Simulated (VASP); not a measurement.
# CoPdO2: convergence with the SCF solver and SCF threshold

Aim: find what the SCF solver and SCF threshold change for CoPdO2, and what they cost. The series runs use PBEsol. The SCF solver tried: ALGO = Normal; ALGO = Fast; ALGO = VeryFast; ALGO = All; ALGO = Damped; AMIX = 0.1, BMIX = 0.01; AMIX = 0.8; IMIX = 1, AMIX = 0.2. The SCF threshold tried: EDIFF = 0.01; EDIFF = 0.001; EDIFF = 1E-04; EDIFF = 1E-05; EDIFF = 1E-06; EDIFF = 1E-08. The start is a computed cell from the Materials Project.

Calculated with VASP 6.6.1; PBEsol, spin-polarised from a ferromagnetic start (one magnetic atom a cell); plane waves and PAW (Co, Pd, O).

Report form: the programs' logs are mostly left out.

## 1. Starting point

The structure is trigonal, space group R-3m (No. 166). Conventional cell: a = 2.863 Å, b = 2.863 Å, c = 17.873 Å, α = 90.00°, β = 90.00°, γ = 120.00°. Nearest to Co lie 6 O at 1.92 Å. Nearest to Pd lie 2 O at 2.01 Å. Nearest to O lie 3 Co at 1.92 Å and 1 Pd at 2.01 Å. Farther neighbours and most contacts between anions are not listed.

As a file:

```cif
data_structure
_symmetry_space_group_name_H-M 'P 1'
_symmetry_Int_Tables_number 1
_cell_length_a 2.8634
_cell_length_b 2.8634
_cell_length_c 6.1829
_cell_angle_alpha 103.389
_cell_angle_beta 103.389
_cell_angle_gamma 60.000
_cell_volume 42.30
loop_
_atom_site_label
_atom_site_type_symbol
_atom_site_fract_x
_atom_site_fract_y
_atom_site_fract_z
_atom_site_occupancy
Co1 Co 0.50000 0.50000 0.50000 1
Pd2 Pd 0.00000 0.00000 0.00000 1
O3 O 0.88752 0.88752 0.66257 1
O4 O 0.11248 0.11248 0.33743 1
```

## 2. SCF solver: ALGO = Normal

All solvers should reach one answer; they differ in cycles and robustness. PBEsol restores the gradient expansion of exchange and is tuned for the cells of solids.

INCAR

```
SYSTEM = CoPdO2
PREC = Accurate
ENCUT = 520
EDIFF = 1E-06
NELM = 100
ISMEAR = -1
SIGMA = 0.05
LREAL = .FALSE.
ALGO = Normal
GGA = PS
NBANDS = 25
ISPIN = 2
MAGMOM = 2 0 0 0
LASPH = .TRUE.
LMAXMIX = 4
LORBIT = 11
LWAVE = .FALSE.
LCHARG = .FALSE.
KPAR = 4
ISIF = 2
```

POSCAR

```
CoPdO2
1.0
    1.4316899074      2.4797596602      0.0000000000
   -1.4316899074      2.4797596602      0.0000000000
    0.0000000000     -1.6531731068      5.9577715763
Co Pd O
1 1 2
Direct
    0.5000000000      0.5000000000      0.5000000000
    0.0000000000      0.0000000000      0.0000000000
    0.8875240000      0.8875240000      0.6625720000
    0.1124760000      0.1124760000      0.3374280000
```

KPOINTS

```
Automatic mesh
0
Gamma
9 9 9
0 0 0
```

The projector-augmented-wave data sets are Co, Pd and O (PBE family, release 64).

Run with:

```
> mpirun -np 4 vasp_std
```

Elapsed: 37 s, on 4 MPI ranks of Intel Xeon 6975P-C (Granite Rapids), shared host; peak memory 1.2 GiB; 2.3 min of CPU time.

The moments of the start collapse, so the state is non-magnetic; other starts or orders were not tried. The PAW data sets were made with PBE, which is usual practice but a small mismatch for other functionals. Oxides and halides of Co are often magnetic insulators, and a metal at this level, without U or exact exchange, may be an artefact.

Numbers from this step:

| Item | Value |
| --- | --- |
| electronic steps | 18 |
| electrons | 31 |
| bands | 25 |
| irreducible k points | 85 |
| symmetry operations | 12 |
| free energy (TOTEN) | -27.71 eV |
| energy at zero smearing | -27.71 eV |
| Fermi energy | 7.412 eV |
| pressure | -10.43 GPa |
| metallic | yes |

The spin moment in the PAW sphere vanishes on all atoms.

The series starts at -6.9273 eV an atom and -10.43 GPa, after 18 cycles in 37 s.

## 3. SCF solver: ALGO = Fast

Edit INCAR of step 2 so:

```diff
@@ -8,3 +8,3 @@
 LREAL = .FALSE.
-ALGO = Normal
+ALGO = Fast
 GGA = PS
```

POSCAR is that of step 2.

KPOINTS is that of step 2.

Run with:

```
> mpirun -np 4 vasp_std
```

It took 40 s on 4 MPI ranks; peak memory 1.2 GiB; 2.6 min of CPU time.

Against the first of the series the energy stays within 0.01 meV an atom; the pressure moves by -0.10 GPa, after 18 cycles in 40 s.

## 4. SCF solver: ALGO = VeryFast

Edit INCAR of step 3 so:

```diff
@@ -8,3 +8,3 @@
 LREAL = .FALSE.
-ALGO = Fast
+ALGO = VeryFast
 GGA = PS
```

POSCAR is that of step 3.

KPOINTS is that of step 3.

Run with:

```
> mpirun -np 4 vasp_std
```

The job ended after 50 s (4 MPI ranks; peak memory 1.2 GiB; 3.2 min of CPU time).

Against the first of the series the energy stays within 0.01 meV an atom; the pressure moves by +0.03 GPa, after 24 cycles in 50 s.

## 5. SCF solver: ALGO = All

Edit INCAR of step 4 so:

```diff
@@ -8,3 +8,3 @@
 LREAL = .FALSE.
-ALGO = VeryFast
+ALGO = All
 GGA = PS
```

POSCAR is that of step 4.

KPOINTS is that of step 4.

Run with:

```
> mpirun -np 4 vasp_std
```

Elapsed: 43 s, on 4 MPI ranks; peak memory 1.8 GiB.

Against the first of the series the energy stays within 0.01 meV an atom; the pressure moves by -0.02 GPa, after 25 cycles in 43 s.

## 6. SCF solver: ALGO = Damped

Edit INCAR of step 5 so:

```diff
@@ -8,3 +8,3 @@
 LREAL = .FALSE.
-ALGO = All
+ALGO = Damped
 GGA = PS
```

POSCAR is that of step 5.

KPOINTS is that of step 5.

Run with:

```
> mpirun -np 4 vasp_std
```

The job ended after 2 min (4 MPI ranks; peak memory 1.8 GiB).

The electronic loop ended without reaching EDIFF, so its numbers are not used.

## 7. SCF solver: AMIX = 0.1, BMIX = 0.01

Edit INCAR of step 6 so:

```diff
@@ -8,3 +8,3 @@
 LREAL = .FALSE.
-ALGO = Damped
+ALGO = Normal
 GGA = PS
@@ -20 +20,3 @@
 ISIF = 2
+AMIX = 0.1
+BMIX = 0.01
```

POSCAR is that of step 6.

KPOINTS is that of step 6.

Run with:

```
> mpirun -np 4 vasp_std
```

Run time: 39 s. Hardware: 4 MPI ranks; peak memory 1.2 GiB; 2.5 min of CPU time.

Against the first of the series the energy stays within 0.01 meV an atom; the pressure moves by -0.02 GPa, after 20 cycles in 39 s.

## 8. SCF solver: AMIX = 0.8

Edit INCAR of step 7 so:

```diff
@@ -20,3 +20,2 @@
 ISIF = 2
-AMIX = 0.1
-BMIX = 0.01
+AMIX = 0.8
```

POSCAR is that of step 7.

KPOINTS is that of step 7.

Run with:

```
> mpirun -np 4 vasp_std
```

The job ended after 36 s (4 MPI ranks; peak memory 1.1 GiB).

Against the first of the series the energy stays within 0.01 meV an atom; the pressure moves by +0.42 GPa, after 20 cycles in 36 s.

## 9. SCF solver: IMIX = 1, AMIX = 0.2

Edit INCAR of step 8 so:

```diff
@@ -20,2 +20,3 @@
 ISIF = 2
-AMIX = 0.8
+IMIX = 1
+AMIX = 0.2
```

POSCAR is that of step 8.

KPOINTS is that of step 8.

Run with:

```
> mpirun -np 4 vasp_std
```

The job ended after 2.4 min (4 MPI ranks).

The run ended with an error.

VASP's message: “EDDAV: Call to ZHEGV failed. Returncode = 12 2 16”. No number of this run is used.

## 10. The SCF solver series as a table

This step: convergence of PBEsol results with the solver; plane waves and PAW (VASP 6.6.1).

This step runs nothing: it gathers the runs above.

Differences are taken from the run with ALGO = Normal. Results of the series, by row:

| setting | status | energy less the reference (meV/atom) | pressure (GPa) | largest force difference (meV/Å) | moment (μB) | SCF cycles | wall time (s) |
| --- | --- | --- | --- | --- | --- | --- | --- |
| ALGO = Normal | converged | 0 | -10.43 | 0 | 0 | 18 | 37 |
| ALGO = Fast | converged | 3.05e-4 | -10.53 | 0.028 | -1.00e-4 | 18 | 40 |
| ALGO = VeryFast | converged | 6.00e-5 | -10.4 | 0.108 | -2.00e-4 | 24 | 50 |
| ALGO = All | converged | 5.25e-4 | -10.45 | 3.299 | 8.00e-4 | 25 | 43 |
| ALGO = Damped | not_converged | - | - | - | 0.0458 | - | 118 |
| AMIX = 0.1, BMIX = 0.01 | converged | 3.58e-4 | -10.44 | 0.495 | 1.00e-4 | 20 | 39 |
| AMIX = 0.8 | converged | -0.00402 | -10.01 | 1.229 | 0.0019 | 20 | 36 |
| IMIX = 1, AMIX = 0.2 | crashed | - | - | - | 0.4174 | - | 146 |

## 11. SCF threshold: EDIFF = 0.01

This step: PBEsol, spin-polarised from a ferromagnetic start (one magnetic atom a cell); plane waves and PAW (Co, Pd, O) (VASP 6.6.1).

EDIFF stops the electronic loop; forces need it tighter than energies do.

Edit INCAR of step 9 so:

```diff
@@ -3,3 +3,3 @@
 ENCUT = 520
-EDIFF = 1E-06
+EDIFF = 0.01
 NELM = 100
@@ -20,3 +20 @@
 ISIF = 2
-IMIX = 1
-AMIX = 0.2
```

POSCAR is that of step 9.

KPOINTS is that of step 9.

Run with:

```
> mpirun -np 4 vasp_std
```

The job ended after 31 s (4 MPI ranks; peak memory 1.1 GiB; 1.9 min of CPU time).

Numbers from this step:

```
electronic steps                                  : 12
Fermi energy                                      : 7.390 eV
pressure                                          : -9.922 GPa
moment of the cell, from the last line of the log : -0.0152 μB
```

The series starts at -6.9272 eV an atom and -9.92 GPa, after 12 cycles in 31 s.

## 12. SCF threshold: EDIFF = 0.001

Edit INCAR of step 11 so:

```diff
@@ -3,3 +3,3 @@
 ENCUT = 520
-EDIFF = 0.01
+EDIFF = 0.001
 NELM = 100
```

POSCAR is that of step 11.

KPOINTS is that of step 11.

Run with:

```
> mpirun -np 4 vasp_std
```

Elapsed: 33 s, on 4 MPI ranks; peak memory 1.1 GiB.

Against the run before the energy moves by -0.02 meV an atom and the pressure by +0.15 GPa, after 12 cycles in 33 s.

## 13. SCF threshold: EDIFF = 1E-04

Edit INCAR of step 12 so:

```diff
@@ -3,3 +3,3 @@
 ENCUT = 520
-EDIFF = 0.001
+EDIFF = 1E-04
 NELM = 100
```

POSCAR is that of step 12.

KPOINTS is that of step 12.

Run with:

```
> mpirun -np 4 vasp_std
```

The job ended after 36 s (4 MPI ranks; peak memory 1.2 GiB).

Against the run before the energy moves by -0.11 meV an atom and the pressure by -1.35 GPa, after 14 cycles in 36 s.

## 14. SCF threshold: EDIFF = 1E-05

Edit INCAR of step 13 so:

```diff
@@ -3,3 +3,3 @@
 ENCUT = 520
-EDIFF = 1E-04
+EDIFF = 1E-05
 NELM = 100
```

POSCAR is that of step 13.

KPOINTS is that of step 13.

Run with:

```
> mpirun -np 4 vasp_std
```

Elapsed: 35 s, on 4 MPI ranks; peak memory 1.2 GiB; 2.2 min of CPU time.

Against the run before the energy stays within 0.01 meV an atom; the pressure moves by +1.00 GPa, after 16 cycles in 35 s.

## 15. SCF threshold: EDIFF = 1E-06

Edit INCAR of step 14 so:

```diff
@@ -3,3 +3,3 @@
 ENCUT = 520
-EDIFF = 1E-05
+EDIFF = 1E-06
 NELM = 100
```

POSCAR is that of step 14.

KPOINTS is that of step 14.

Run with:

```
> mpirun -np 4 vasp_std
```

Run time: 44 s. Hardware: 4 MPI ranks; peak memory 1.2 GiB; 2.8 min of CPU time.

Against the run before the energy stays within 0.01 meV an atom; the pressure moves by -0.30 GPa, after 18 cycles in 44 s.

## 16. SCF threshold: EDIFF = 1E-08

Edit INCAR of step 15 so:

```diff
@@ -3,3 +3,3 @@
 ENCUT = 520
-EDIFF = 1E-06
+EDIFF = 1E-08
 NELM = 100
```

POSCAR is that of step 15.

KPOINTS is that of step 15.

Run with:

```
> mpirun -np 4 vasp_std
```

It took 42 s on 4 MPI ranks; peak memory 1.2 GiB; 2.7 min of CPU time.

Against the run before the energy stays within 0.01 meV an atom; the pressure moves by -0.02 GPa, after 19 cycles in 42 s.

## 17. The SCF threshold series as a table

This step: convergence of PBEsol results with the threshold; plane waves and PAW (VASP 6.6.1).

Derived from the runs above.

Differences are taken from the run with EDIFF = 1E-08. Results of the series, by row:

| setting | status | energy less the reference (meV/atom) | pressure (GPa) | largest force difference (meV/Å) | moment (μB) | SCF cycles | wall time (s) |
| --- | --- | --- | --- | --- | --- | --- | --- |
| EDIFF = 0.01 | converged | 0.1268 | -9.922 | 17.22 | -0.0152 | 12 | 31 |
| EDIFF = 0.001 | converged | 0.1074 | -9.775 | 13.82 | -0.0144 | 12 | 33 |
| EDIFF = 1E-04 | converged | -0.004792 | -11.12 | 0.442 | 0.0032 | 14 | 36 |
| EDIFF = 1E-05 | converged | -0.002873 | -10.13 | 0.732 | 1.00e-4 | 16 | 35 |
| EDIFF = 1E-06 | converged | -1.50e-4 | -10.43 | 0.132 | 0 | 18 | 44 |
| EDIFF = 1E-08 | converged | 0 | -10.44 | 0 | 0 | 19 | 42 |

## 18. Summary of results

| Item | Value |
| --- | --- |
| fewest SCF cycles | ALGO = Normal; ALGO = Fast (18) |
| most SCF cycles among converged runs | ALGO = All (25) |
| spread of the pressure over the SCF solver | 0.518 GPa |
| spread of the energy over the SCF solver | 0.00455 meV/atom |
| SCF threshold from which the energy stays within 10 meV/atom of the reference | EDIFF = 0.01 |
| SCF threshold from which the energy stays within 1 meV/atom of the reference | EDIFF = 0.01 |
| SCF threshold from which the pressure stays within 0.2 GPa of the reference | EDIFF = 1E-06 |
| spread of the pressure over the SCF threshold | 1.35 GPa |
| spread of the energy over the SCF threshold | 0.132 meV/atom |

In words: All SCF solvers that converged agree within 0.05 meV an atom. No setting beats the 37 s of ALGO = Normal by a fifth or more; the slowest converged run is ALGO = VeryFast, at 50 s. On a shared host such times are rough. Yet the pressure of AMIX = 0.8 is +0.42 GPa off: EDIFF tests the energy, which is second order in the error of the density, while the stress is first order. From EDIFF = 0.01 on, the energy stays within 1 meV an atom of the reference, at 74 % of its time. The pressure holds within 0.2 GPa from EDIFF = 1E-06 on. The loosest stop saves 7 of 19 cycles and costs +0.1 meV an atom, +0.52 GPa, 17.2 meV/Å in forces. ALGO = Damped and IMIX = 1, AMIX = 0.2 did not converge.

[Lines on the potential files, build, host, timing and source positions are cut from VASP's logs without a mark.]

[Logs are printed without paths, hosts, clocks, repeated set-up lines and the standing remarks that a program may print on its own settings, such as how far it seeks lower states.]

[Hosts, paths, dates, database ids (printed as entryN), source tags and the programs' standing remarks are cut or masked in the printed files.]

[A measured line is paired with the nearest computed mode of its activity, which favours agreement.]

[In band tables of VASP the shares of atoms and orbitals are scaled to a sum of 1 inside the atoms' spheres.]
